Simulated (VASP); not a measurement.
# CaMg (Pm-3m) in VASP: single point with PBEsol

Aim: the single point of CaMg with PBEsol.

All numbers are computed with VASP 6.6.1; they aren't measurements. Logs are shortened: lines on timing, memory, paths and dates and some standing lists are left out, and cuts for length are marked.

## Step 1: The cell of the first run

Symmetry: Pm-3m, No. 221, cubic system. The conventional cell has a = 3.966 Å, b = 3.966 Å, c = 3.966 Å, α = 90.00°, β = 90.00°, γ = 90.00°. Ca (site symmetry m-3m) has 8 Mg at 3.43 Å and 6 Ca at 3.97 Å within 4.5 Å. Within 4.5 Å of Mg (site symmetry m-3m) lie 8 Ca at 3.43 Å and 6 Mg at 3.97 Å.

## Step 2: Single point, PBEsol

INCAR reads:

```
SYSTEM = CaMg
PREC = Accurate
ENCUT = 520
EDIFF = 1E-6
ISMEAR = 0
SIGMA = 0.15
LREAL = .False.
LASPH = .True.
NELM = 100
ALGO = Fast
ISIF = 2
LWAVE = .False.
LCHARG = .True.
GGA = PS
LELF = .True.
LVHAR = .True.
NBANDS = 13
```

KPOINTS reads:

```
Automatic mesh
0
Gamma
  14 14 14
  0 0 0
```

POSCAR reads:

```
CaMg
1.0
    3.9661380000      0.0000000000      0.0000000000
    0.0000000000      3.9661380000      0.0000000000
    0.0000000000      0.0000000000      3.9661380000
Ca Mg
1 1
Direct
    0.0000000000      0.0000000000      0.0000000000
    0.5000000000      0.5000000000      0.5000000000
```

Potentials or basis: VASP PAW PBE potentials, release 64 (Ca_sv, Mg).

Launch:

```sh
$ cat potpaw_PBE.64/Ca_sv/POTCAR potpaw_PBE.64/Mg/POTCAR > POTCAR
$ mpirun -np 1 vasp_std > vasp.out
```

OUTCAR:

```text
SYSTEM = CaMg
   PREC = Accurate
   ENCUT = 520
   EDIFF = 1E-6
   ISMEAR = 0
   LREAL = .False.
   LASPH = .True.
   NELM = 100
   ISIF = 2
   GGA = PS

 ion  position               nearest neighbor table
   1  0.000  0.000  0.000-
   2  0.500  0.500  0.500-

  LATTYP: Found a simple cubic cell.
 ALAT       =     3.9661380000

  Lattice vectors:

 A1 = (   3.9661380000,   0.0000000000,   0.0000000000)
 A2 = (   0.0000000000,   3.9661380000,   0.0000000000)
 A3 = (   0.0000000000,   0.0000000000,   3.9661380000)

Analysis of symmetry for initial positions (statically):
=====================================================================
 Subroutine PRICEL returns:
 Original cell was already a primitive cell.

 Routine SETGRP: Setting up the symmetry group for a
 simple cubic supercell.

 Subroutine GETGRP returns: Found 48 space group operations
 (whereof 48 operations were pure point group operations)
 out of a pool of 48 trial point group operations.

The static configuration has the point symmetry O_h .

Analysis of symmetry for dynamics (positions and initial velocities):
=====================================================================
 Subroutine PRICEL returns:
 Original cell was already a primitive cell.

 Routine SETGRP: Setting up the symmetry group for a
 simple cubic supercell.

 Subroutine GETGRP returns: Found 48 space group operations
 (whereof 48 operations were pure point group operations)
 out of a pool of 48 trial point group operations.

The dynamic configuration has the point symmetry O_h .

 Subroutine INISYM returns: Found 48 space group operations
 (whereof 48 operations are pure point group operations),
 and found     1 'primitive' translations

----------------------------------------------------------------------------------------

                                     Primitive cell

  volume of cell :      62.3883

  direct lattice vectors                    reciprocal lattice vectors
     3.966138000  0.000000000  0.000000000     0.252134444  0.000000000  0.000000000
     0.000000000  3.966138000  0.000000000     0.000000000  0.252134444  0.000000000
     0.000000000  0.000000000  3.966138000     0.000000000  0.000000000  0.252134444

  length of vectors
     3.966138000  3.966138000  3.966138000     0.252134444  0.252134444  0.252134444

  position of ions in fractional coordinates (direct lattice)
     0.000000000  0.000000000  0.000000000
     0.500000000  0.500000000  0.500000000

  ion indices of the primitive-cell ions
   primitive index   ion index
                 1           1
                 2           2

----------------------------------------------------------------------------------------

 KPOINTS: Automatic mesh

Automatic generation of k-mesh.
 Grid dimensions read from file:
 generate k-points for:   14   14   14

 Generating k-lattice:

  Cartesian coordinates                     Fractional coordinates (reciprocal lattice)
     0.018009603  0.000000000  0.000000000     0.071428571  0.000000000  0.000000000
     0.000000000  0.018009603  0.000000000     0.000000000  0.071428571  0.000000000
     0.000000000  0.000000000  0.018009603     0.000000000  0.000000000  0.071428571

  Length of vectors
     0.018009603  0.018009603  0.018009603

  Shift w.r.t. Gamma in fractional coordinates (k-lattice)
     0.000000000  0.000000000  0.000000000

 Subroutine IBZKPT returns following result:
 ===========================================

 Found    120 irreducible k-points:

 Following reciprocal coordinates:
            Coordinates               Weight
  0.000000  0.000000  0.000000      1.000000
  0.071429  0.000000  0.000000      6.000000
  0.142857  0.000000  0.000000      6.000000
  0.214286  0.000000  0.000000      6.000000
  0.285714  0.000000  0.000000      6.000000
  0.357143  0.000000  0.000000      6.000000
[... 16 lines left out ...]
  0.285714  0.214286  0.000000     24.000000
  0.357143  0.214286  0.000000     24.000000
 [... further k-points ...]
   k-points           NKPTS =    120   k-points in BZ     NKDIM =    120   number of bands    NBANDS=     13
   number of dos      NEDOS =    301   number of ions     NIONS =      2
   total plane-waves  NPLWV =  27000
   dimension x,y,z NGX =    30 NGY =   30 NGZ =   30
   dimension x,y,z NGXF=    60 NGYF=   60 NGZF=   60
   ions per type =               1   1
   NGX,Y,Z   is equivalent  to a cutoff of  12.57, 12.57, 12.57 a.u.
   NGXF,Y,Z  is equivalent  to a cutoff of  25.15, 25.15, 25.15 a.u.
 SYSTEM =  CaMg
   PREC   = accura    normal or accurate (medium, high low for compatibility)
   ISTART =      0    job   : 0-new  1-cont  2-samecut
   ICHARG =      2    charge: 1-file 2-atom 10-const
   ISPIN  =      1    spin polarized calculation?
   LNONCOLLINEAR =      F non collinear calculations
   LSORBIT =      F    spin-orbit coupling
   LASPH  =      T    aspherical Exc in radial PAW
   ENCUT  =  520.0 eV  38.22 Ry    6.18 a.u.   7.37  7.37  7.37*2*pi/ulx,y,z
   NELM   =    100;   NELMIN=  2; NELMDL= -5     # of ELM steps
   EDIFF  = 0.1E-05   stopping-criterion for ELM
   LREAL  =      F    real-space projection
   EDIFFG = 0.1E-04   stopping-criterion for IOM
   NSW    =      0    number of steps for IOM
   IBRION =     -1    ionic relax: 0-MD 1-quasi-New 2-CG
   NFREE  =      0    steps in history (QN), initial steepest desc. (CG)
   ISIF   =      2    stress and relaxation
   ISYM   =      2    0-nonsym 1-usesym 2-fastsym
   POTIM  = 0.5000    time-step for ionic-motion
   TEBEG  =    0.0;   TEEND  =   0.0 temperature during run
   PSTRESS=    0.0 pullay stress
   NELECT =      12.0000    total number of electrons
   NUPDOWN=      -1.0000    fix difference up-down
   EMIN   =  10.00;   EMAX   =-10.00  energy-range for DOS
   EFERMI =   0.00;   METHOD = LEGACY
   ISMEAR =     0;   SIGMA  =   0.15  broadening in eV -4-tet -1-fermi 0-gaus
   EFERMI_NEDOS =   21; number of points for ismear=-14 and -15
   IALGO  =     68    algorithm
   IMIX   =      4    mixing-type and parameters
     AMIX     =   0.40;   BMIX     =  1.00
     AMIX_MAG =   1.60;   BMIX_MAG =  1.00
  volume/ion in A,a.u.               =      31.19       210.51
  Fermi-wavevector in a.u.,A,eV,Ry     =   0.945005  1.785800 12.150471  0.893034
  Thomas-Fermi vector in A             =   2.072865
   LORBIT       =      0    0 simple, 1 ext, 2 COOP (PROOUT), +10 PAW based schemes
   GGA     = PS    functional components
   LHFCALC =     F    Hartree Fock is set to
   AEXX    =    0.0000 exact exchange contribution
   IVDW    =     0    specifies the selected vdW correction
   LEPSILON=     F    determine dielectric tensor
   LRPA    =     F    only Hartree local field effects (RPA)
 non-spin polarized calculation
 RMM-DIIS sequential band-by-band and
 Gauss-broadening in eV      SIGMA  =   0.15
  energy-cutoff  :      520.00
  volume of cell :       62.39
 maximum number of plane-waves:      1743
 NGX is ok and might be reduce to    30
   NGX = 15   NGY = 15   NGZ = 15

 number of electron      11.9999995 magnetization

 Free energy of the ion-electron system (eV)
  ---------------------------------------------------
  ext. energy  EPLUGINS =         0.00000000
  ---------------------------------------------------
  free energy    TOTEN  =        -4.03835783 eV

  energy without entropy =       -4.02024208  energy(sigma->0) =       -4.02929995

 E-fermi :   2.1098     XC(G=0):  -8.2332

 val. band max:        2.1044637571   @ k =   0.3571   0.3571   0.3571
 cond. band min:       2.1130262434   @ k =   0.2857   0.2857   0.0714
 fundamental gap:      0.0085624863
 Fermi energy:         2.1097533476

 k-point     1 :       0.0000    0.0000    0.0000
  band No.  band energies     occupation
      1     -39.2154      2.00000
      2     -20.2722      2.00000
      3     -20.2722      2.00000
      4     -20.2722      2.00000
      5      -3.0231      2.00000
      6       3.1278      0.00000
      7       3.1278      0.00000
      8       5.9321      0.00000
      9       5.9321      0.00000
     10       5.9321      0.00000
     11       6.1373      0.00000
     12       6.1373      0.00000
     13       6.1373      0.00000

 k-point     2 :       0.0714    0.0000    0.0000
  band No.  band energies     occupation
      1     -39.2152      2.00000
      2     -20.2757      2.00000
      3     -20.2719      2.00000
      4     -20.2719      2.00000
      5      -2.9698      2.00000
      6       3.0416      0.00000
      7       3.1568      0.00000
      8       5.6288      0.00000
      9       5.6288      0.00000
     10       5.9404      0.00000
     11       5.9945      0.00000
     12       6.4746      0.00000
     13       6.4746      0.00000

 k-point     3 :       0.1429    0.0000    0.0000
  band No.  band energies     occupation
      1     -39.2147      2.00000
      2     -20.2857      2.00000
      3     -20.2710      2.00000
      4     -20.2710      2.00000
      5      -2.8110      2.00000
      6       2.7499      0.00000
      7       3.2414      0.00000
      8       5.2828      0.00000
      9       5.2828      0.00000
     10       5.7835      0.00000
     11       5.9639      0.00000
     12       6.9250      0.00000
     13       6.9250      0.00000
[... 305 lines left out ...]
 k-point    23 :       0.2857    0.2143    0.0000
  band No.  band energies     occupation
      1     -39.2114      2.00000
      2     -20.3127      2.00000
      3     -20.2954      2.00000
      4     -20.2660      2.00000
      5      -1.7558      2.00000
      6       1.8959      1.95623
      7       2.7477      0.00000
      8       4.2842      0.00000
      9       4.8484      0.00000
     10       5.4787      0.00000
     11       6.3739      0.00000
     12       6.8241      0.00000
     13       8.7277      0.00000

 k-point    24 :       0.3571    0.2143    0.0000
  band No.  band energies     occupation
      1     -39.2106      2.00000
      2     -20.3267      2.00000
      3     -20.2940      2.00000
      4     -20.2648      2.00000
      5      -1.3342      2.00000
      6       1.2092      2.00000
      7       2.9859      0.00000
      8       4.1418      0.00000
      9       4.7219      0.00000
     10       5.5012      0.00000
     11       6.4589      0.00000
     12       7.0869      0.00000
     13       8.6587      0.00000

 [... further k-points ...]
[... 5 lines left out ...]
  --------------------------------------------------------------------------------------
  -------------------------------------------------------------------------------------
  Total       -0.2932607     -0.2932607     -0.2932607      0.0000000      0.0000000     -0.0000000
  in kB       -7.5311455     -7.5311455     -7.5311455      0.0000000      0.0000000     -0.0000000
  external PRESSURE =      -7.5311455 kB  Pullay stress =       0.0000000 kB

 VOLUME and BASIS-vectors are now :
 -----------------------------------------------------------------------------
  energy-cutoff  :      520.00
  volume of cell :       62.39
      direct lattice vectors                 reciprocal lattice vectors
     3.966138000  0.000000000  0.000000000     0.252134444  0.000000000  0.000000000
     0.000000000  3.966138000  0.000000000     0.000000000  0.252134444  0.000000000
     0.000000000  0.000000000  3.966138000     0.000000000  0.000000000  0.252134444

 POSITION                                       TOTAL-FORCE (eV/Angst)
 -----------------------------------------------------------------------------------
      0.00000      0.00000      0.00000         0.000000      0.000000      0.000000
      1.98307      1.98307      1.98307         0.000000      0.000000      0.000000
 -----------------------------------------------------------------------------------
    total drift:                               -0.000000     -0.000000     -0.000000

  FREE ENERGIE OF THE ION-ELECTRON SYSTEM (eV)
  ---------------------------------------------------
  free  energy   TOTEN  =        -4.0383578296 eV

  energy  without entropy=       -4.0202420775  energy(sigma->0) =       -4.02929995
```

Run time: 62 s. Hardware: 1 thread of AMD EPYC 7R13 (Zen 3), shared host; peak memory 0.22 GiB.

Results:

```yaml
Free_energy: -4.0384 eV
Pressure: -0.8 GPa
Band_gap_on_the_k_mesh: zero (band 6 reaches 3.13 eV, above the bottom of band 7 at 1.80 eV)
```

Caveat: the PAW data sets were made with another functional, which shifts forces and pressure a little.
